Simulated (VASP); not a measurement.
# LaGa2 (P6/mmm) in VASP: notebook

The runs below take LaGa2 through single point, with r2SCAN.

Everything below comes from runs of VASP 6.6.1. Logs are shortened: lines on timing, memory, paths and dates and some standing lists are left out, and cuts for length are marked.

## 1. The cell of the first run

Symmetry: P6/mmm, No. 191, hexagonal system. Conventional cell: a = 4.293 Å, b = 4.293 Å, c = 4.496 Å, α = 90.00°, β = 90.00°, γ = 120.00°. Within 4.5 Å of La (site symmetry 6/mmm) lie 12 Ga at 3.35 Å and 8 La at 4.29 to 4.50 Å. Ga (site symmetry -6m2) has 3 Ga at 2.48 Å and 6 La at 3.35 Å within 3.4 Å.

## 2. Single point, r2SCAN

Input file POSCAR:

```
LaGa2
1.0
    4.2932279594      0.0000000000      0.0000000000
   -2.1466139797      3.7180444771      0.0000000000
    0.0000000000      0.0000000000      4.4963666804
La Ga
1 2
Direct
    0.0000000000      0.0000000000      0.0000000000
    0.3333333333      0.6666666667      0.5000000000
    0.6666666667      0.3333333333      0.5000000000
```

Input file INCAR.step1:

```
ALGO     = Normal         # electronic algorithm
EDIFF    = 1E-4           # SCF threshold, eV
ENCUT    = 520            # plane-wave cutoff, eV
GGA      = PE             # functional
ISMEAR   = -1             # smearing method
LASPH    = T              # aspherical terms in the spheres
LCHARG   = F              # write CHGCAR
LREAL    = F              # projectors in reciprocal space
LWAVE    = T              # write WAVECAR
NBANDS   = 26             # bands
NELM     = 100            # most SCF steps
PREC     = Accurate       # precision mode
SIGMA    = 0.1            # smearing width, eV
```

Input file INCAR.step2:

```
ALGO     = Normal         # electronic algorithm
EDIFF    = 1E-6           # SCF threshold, eV
ENCUT    = 520            # plane-wave cutoff, eV
ISIF     = 2              # what is computed and relaxed
ISMEAR   = -1             # smearing method
ISTART   = 1            
LASPH    = T              # aspherical terms in the spheres
LCHARG   = F              # write CHGCAR
LMIXTAU  = T            
LREAL    = F              # projectors in reciprocal space
LWAVE    = F              # write WAVECAR
METAGGA  = R2SCAN         # meta-GGA
NBANDS   = 26             # bands
NELM     = 100            # most SCF steps
PREC     = Accurate       # precision mode
SIGMA    = 0.1            # smearing width, eV
```

Input file KPOINTS:

```
k-points
0
Gamma
  9 9 7
```

Potentials or basis: VASP PAW PBE potentials, release 64 (La, Ga_d).

Command:

```
cat potpaw_PBE.64/La/POTCAR potpaw_PBE.64/Ga_d/POTCAR > POTCAR
cp INCAR.step1 INCAR
mpirun -np 1 vasp_std > vasp.out
cp INCAR.step2 INCAR
mpirun -np 1 vasp_std > vasp.out
```

OUTCAR:

```text
EDIFF = 1E-6
   ENCUT = 520
   ISIF = 2
   ISMEAR = -1
   ISTART = 1
   LASPH = T
   LREAL = F
   METAGGA = R2SCAN
   NELM = 100
   PREC = Accurate

 ion  position               nearest neighbor table
   1  0.000  0.000  0.000-
   2  0.333  0.667  0.500-   3 2.48   3 2.48   3 2.48
   3  0.667  0.333  0.500-   2 2.48   2 2.48   2 2.48

  LATTYP: Found a hexagonal cell.
 ALAT       =     4.2932279594
 C/A-ratio  =     1.0473160808

  Lattice vectors:

 A1 = (   4.2932279594,   0.0000000000,   0.0000000000)
 A2 = (  -2.1466139797,   3.7180444771,   0.0000000000)
 A3 = (   0.0000000000,   0.0000000000,   4.4963666804)

Analysis of symmetry for initial positions (statically):
=====================================================================
 Subroutine PRICEL returns:
 Original cell was already a primitive cell.

 Routine SETGRP: Setting up the symmetry group for a
 hexagonal supercell.

 Subroutine GETGRP returns: Found 24 space group operations
 (whereof 24 operations were pure point group operations)
 out of a pool of 24 trial point group operations.

The static configuration has the point symmetry D_6h.

Analysis of symmetry for dynamics (positions and initial velocities):
=====================================================================
 Subroutine PRICEL returns:
 Original cell was already a primitive cell.

 Routine SETGRP: Setting up the symmetry group for a
 hexagonal supercell.

 Subroutine GETGRP returns: Found 24 space group operations
 (whereof 24 operations were pure point group operations)
 out of a pool of 24 trial point group operations.

The dynamic configuration has the point symmetry D_6h.

 Subroutine INISYM returns: Found 24 space group operations
 (whereof 24 operations are pure point group operations),
 and found     1 'primitive' translations

----------------------------------------------------------------------------------------

                                     Primitive cell

  volume of cell :      71.7729

  direct lattice vectors                    reciprocal lattice vectors
     4.293227959  0.000000000  0.000000000     0.232924971  0.134479295  0.000000000
    -2.146613980  3.718044477  0.000000000     0.000000000  0.268958590  0.000000000
     0.000000000  0.000000000  4.496366680     0.000000000  0.000000000  0.222401790

  length of vectors
     4.293227959  4.293227959  4.496366680     0.268958590  0.268958590  0.222401790

  position of ions in fractional coordinates (direct lattice)
     0.000000000  0.000000000  0.000000000
     0.333333333  0.666666667  0.500000000
     0.666666667  0.333333333  0.500000000

  ion indices of the primitive-cell ions
   primitive index   ion index
                 1           1
                 2           2
                 3           3

----------------------------------------------------------------------------------------

 KPOINTS: k-points

Automatic generation of k-mesh.
 Grid dimensions read from file:
 generate k-points for:    9    9    7

 Generating k-lattice:

  Cartesian coordinates                     Fractional coordinates (reciprocal lattice)
     0.025880552  0.014942144  0.000000000     0.111111111  0.000000000  0.000000000
     0.000000000  0.029884288  0.000000000     0.000000000  0.111111111  0.000000000
     0.000000000  0.000000000  0.031771684     0.000000000  0.000000000  0.142857143

  Length of vectors
     0.029884288  0.029884288  0.031771684

  Shift w.r.t. Gamma in fractional coordinates (k-lattice)
     0.000000000  0.000000000  0.000000000

 Subroutine IBZKPT returns following result:
 ===========================================

 Found     48 irreducible k-points:

 Following reciprocal coordinates:
            Coordinates               Weight
  0.000000  0.000000  0.000000      1.000000
  0.111111  0.000000  0.000000      6.000000
  0.222222 -0.000000  0.000000      6.000000
  0.333333 -0.000000  0.000000      6.000000
  0.444444 -0.000000  0.000000      6.000000
  0.111111  0.111111  0.000000      6.000000
[... 16 lines left out ...]
  0.333333  0.222222  0.142857     24.000000
  0.333333  0.333333  0.142857      4.000000
 [... further k-points ...]
   k-points           NKPTS =     48   k-points in BZ     NKDIM =     48   number of bands    NBANDS=     26
   number of dos      NEDOS =    301   number of ions     NIONS =      3
   total plane-waves  NPLWV =  36864
   dimension x,y,z NGX =    32 NGY =   32 NGZ =   36
   dimension x,y,z NGXF=    64 NGYF=   64 NGZF=   72
   ions per type =               1   2
   NGX,Y,Z   is equivalent  to a cutoff of  12.39, 12.39, 13.31 a.u.
   NGXF,Y,Z  is equivalent  to a cutoff of  24.78, 24.78, 26.62 a.u.
 SYSTEM =  unknown system
   PREC   = accura    normal or accurate (medium, high low for compatibility)
   ISTART =      1    job   : 0-new  1-cont  2-samecut
   ICHARG =      0    charge: 1-file 2-atom 10-const
   ISPIN  =      1    spin polarized calculation?
   LNONCOLLINEAR =      F non collinear calculations
   LSORBIT =      F    spin-orbit coupling
   LASPH  =      T    aspherical Exc in radial PAW
   ENCUT  =  520.0 eV  38.22 Ry    6.18 a.u.   7.98  7.98  8.36*2*pi/ulx,y,z
   NELM   =    100;   NELMIN=  2; NELMDL=  0     # of ELM steps
   EDIFF  = 0.1E-05   stopping-criterion for ELM
   LREAL  =      F    real-space projection
   EDIFFG = 0.1E-04   stopping-criterion for IOM
   NSW    =      0    number of steps for IOM
   IBRION =     -1    ionic relax: 0-MD 1-quasi-New 2-CG
   NFREE  =      0    steps in history (QN), initial steepest desc. (CG)
   ISIF   =      2    stress and relaxation
   ISYM   =      2    0-nonsym 1-usesym 2-fastsym
   POTIM  = 0.5000    time-step for ionic-motion
   TEBEG  =    0.0;   TEEND  =   0.0 temperature during run
   PSTRESS=    0.0 pullay stress
   NELECT =      37.0000    total number of electrons
   NUPDOWN=      -1.0000    fix difference up-down
   EMIN   =  10.00;   EMAX   =-10.00  energy-range for DOS
   EFERMI =   0.00;   METHOD = LEGACY
   ISMEAR =    -1;   SIGMA  =   0.10  broadening in eV -4-tet -1-fermi 0-gaus
   EFERMI_NEDOS =   21; number of points for ismear=-14 and -15
   IALGO  =     38    algorithm
   IMIX   =      4    mixing-type and parameters
     AMIX     =   0.40;   BMIX     =  1.00
     AMIX_MAG =   1.60;   BMIX_MAG =  1.00
  volume/ion in A,a.u.               =      23.92       161.45
  Fermi-wavevector in a.u.,A,eV,Ry     =   1.312669  2.480585 23.444208  1.723101
  Thomas-Fermi vector in A             =   2.443046
   LORBIT       =      0    0 simple, 1 ext, 2 COOP (PROOUT), +10 PAW based schemes
   METAGGA = R2SCAN    functional components
   LHFCALC =     F    Hartree Fock is set to
   AEXX    =    0.0000 exact exchange contribution
   IVDW    =     0    specifies the selected vdW correction
   LEPSILON=     F    determine dielectric tensor
   LRPA    =     F    only Hartree local field effects (RPA)
 non-spin polarized calculation
  energy-cutoff  :      520.00
  volume of cell :       71.77
 maximum number of plane-waves:      1946
 NGX is ok and might be reduce to    32
   NGX = 15   NGY = 15   NGZ = 17

 number of electron      37.0000005 magnetization

 Free energy of the ion-electron system (eV)
  ---------------------------------------------------
  ext. energy  EPLUGINS =         0.00000000
  ---------------------------------------------------
  free energy    TOTEN  =       -55.12859652 eV

  energy without entropy =      -55.08334489  energy(sigma->0) =      -55.10597071

 E-fermi :   6.6178     XC(G=0): -11.2443

 val. band max:        6.5700406633   @ k =   0.1111   0.0000   0.0000
 cond. band min:       6.6420437748   @ k =   0.3333   0.2222   0.1429
 fundamental gap:      0.0720031116
 Fermi energy:         6.6178001233

 k-point     1 :       0.0000    0.0000    0.0000
  band No.  band energies     occupation
      1     -27.1809      2.00000
      2     -10.4894      2.00000
      3     -10.2808      2.00000
      4     -10.2808      2.00000
      5      -8.3989      2.00000
      6      -8.3259      2.00000
[... 18 lines left out ...]
     25       9.3393      0.00000
     26       9.5307      0.00000

 k-point     2 :       0.1111    0.0000    0.0000
  band No.  band energies     occupation
      1     -27.1777      2.00000
      2     -10.4857      2.00000
      3     -10.3293      2.00000
      4     -10.2893      2.00000
      5      -8.4018      2.00000
      6      -8.3582      2.00000
[... 18 lines left out ...]
     25       9.3362      0.00000
     26       9.3927      0.00000

 k-point     3 :       0.2222   -0.0000    0.0000
  band No.  band energies     occupation
      1     -27.1694      2.00000
      2     -10.4765      2.00000
      3     -10.4481      2.00000
      4     -10.3108      2.00000
      5      -8.4364      2.00000
      6      -8.4140      2.00000
[... 18 lines left out ...]
     25       9.2883      0.00000
     26       9.3526      0.00000

 k-point     4 :       0.3333   -0.0000    0.0000
  band No.  band energies     occupation
      1     -27.1600      2.00000
      2     -10.5768      2.00000
      3     -10.4665      2.00000
      4     -10.3353      2.00000
      5      -8.4847      2.00000
      6      -8.4592      2.00000
[... 18 lines left out ...]
     25       9.2489      0.00000
     26       9.4198      0.00000

 k-point     5 :       0.4444   -0.0000    0.0000
  band No.  band energies     occupation
      1     -27.1539      2.00000
      2     -10.6575      2.00000
      3     -10.4602      2.00000
      4     -10.3511      2.00000
      5      -8.5137      2.00000
      6      -8.4834      2.00000
[... 18 lines left out ...]
     25       9.2360      0.00000
     26       9.4909      0.00000

 k-point     6 :       0.1111    0.1111    0.0000
  band No.  band energies     occupation
      1     -27.1719      2.00000
      2     -10.4793      2.00000
      3     -10.4084      2.00000
      4     -10.3088      2.00000
      5      -8.4318      2.00000
      6      -8.3803      2.00000
[... 427 lines left out ...]
 k-point    21 :       0.4444    0.1111    0.1429
  band No.  band energies     occupation
      1     -27.1507      2.00000
      2     -10.6413      2.00000
      3     -10.4907      2.00000
      4     -10.3841      2.00000
      5      -8.5443      2.00000
      6      -8.4532      2.00000
[... 18 lines left out ...]
     25       9.2454      0.00000
     26       9.2520      0.00000

 k-point    22 :       0.2222    0.2222    0.1429
  band No.  band energies     occupation
      1     -27.1544      2.00000
      2     -10.5720      2.00000
      3     -10.4955      2.00000
      4     -10.3998      2.00000
      5      -8.5398      2.00000
      6      -8.4129      2.00000
[... 18 lines left out ...]
     25       9.2192      0.00000
     26       9.3007      0.00000

 k-point    23 :       0.3333    0.2222    0.1429
  band No.  band energies     occupation
      1     -27.1497      2.00000
      2     -10.5960      2.00000
      3     -10.4893      2.00000
      4     -10.4493      2.00000
      5      -8.5690      2.00000
      6      -8.4130      2.00000
[... 18 lines left out ...]
     25       9.2444      0.00000
     26       9.2530      0.00000

 k-point    24 :       0.3333    0.3333    0.1429
  band No.  band energies     occupation
      1     -27.1481      2.00000
      2     -10.5361      2.00000
      3     -10.5361      2.00000
      4     -10.4869      2.00000
      5      -8.5833      2.00000
      6      -8.3840      2.00000
[... 18 lines left out ...]
     25       9.2230      0.00000
     26       9.2504      0.00000

 [... further k-points ...]

------------------------ aborting loop because EDIFF is reached ----------------------------------------

  FORCE on cell =-STRESS in cart. coord.  units (eV):
  Direction    XX          YY          ZZ          XY          YZ          ZX
  --------------------------------------------------------------------------------------
  -------------------------------------------------------------------------------------
  Total       -0.0409782     -0.0409782     -0.0924176      0.0000000      0.0000000      0.0000000
  in kB       -0.9147516     -0.9147516     -2.0630281      0.0000000      0.0000000      0.0000000
  external PRESSURE =      -1.2975104 kB  Pullay stress =       0.0000000 kB

 VOLUME and BASIS-vectors are now :
 -----------------------------------------------------------------------------
  energy-cutoff  :      520.00
  volume of cell :       71.77
      direct lattice vectors                 reciprocal lattice vectors
     4.293227959  0.000000000  0.000000000     0.232924971  0.134479295  0.000000000
    -2.146613980  3.718044477  0.000000000     0.000000000  0.268958590  0.000000000
     0.000000000  0.000000000  4.496366680     0.000000000  0.000000000  0.222401790

 POSITION                                       TOTAL-FORCE (eV/Angst)
 -----------------------------------------------------------------------------------
      0.00000      0.00000      0.00000         0.000000      0.000000      0.000000
     -0.00000      2.47870      2.24818         0.000000     -0.000000     -0.000000
      2.14661      1.23935      2.24818        -0.000000      0.000000      0.000000
 -----------------------------------------------------------------------------------
    total drift:                               -0.000000     -0.000000      0.000000

  FREE ENERGIE OF THE ION-ELECTRON SYSTEM (eV)
  ---------------------------------------------------
  free  energy   TOTEN  =       -55.1285965210 eV

  energy  without entropy=      -55.0833448921  energy(sigma->0) =      -55.10597071
```

Run time: 5.6 min. Hardware: 1 thread of Intel Xeon 6975P-C (Granite Rapids), shared host; peak memory 0.27 GiB.

Results:

```yaml
Free_energy: -55.1286 eV
Pressure: -0.1 GPa
Band_gap_on_the_k_mesh: zero (an odd number of electrons rules out a gap without spin polarisation)
```

Caveat: the PAW data sets were made with another functional, which shifts forces and pressure a little; spin-orbit coupling is left out, which moves the levels of the heavy elements.

[end of part 1 of 3]

The gap in the log of VASP goes by the Fermi energy; the results here count the filled bands.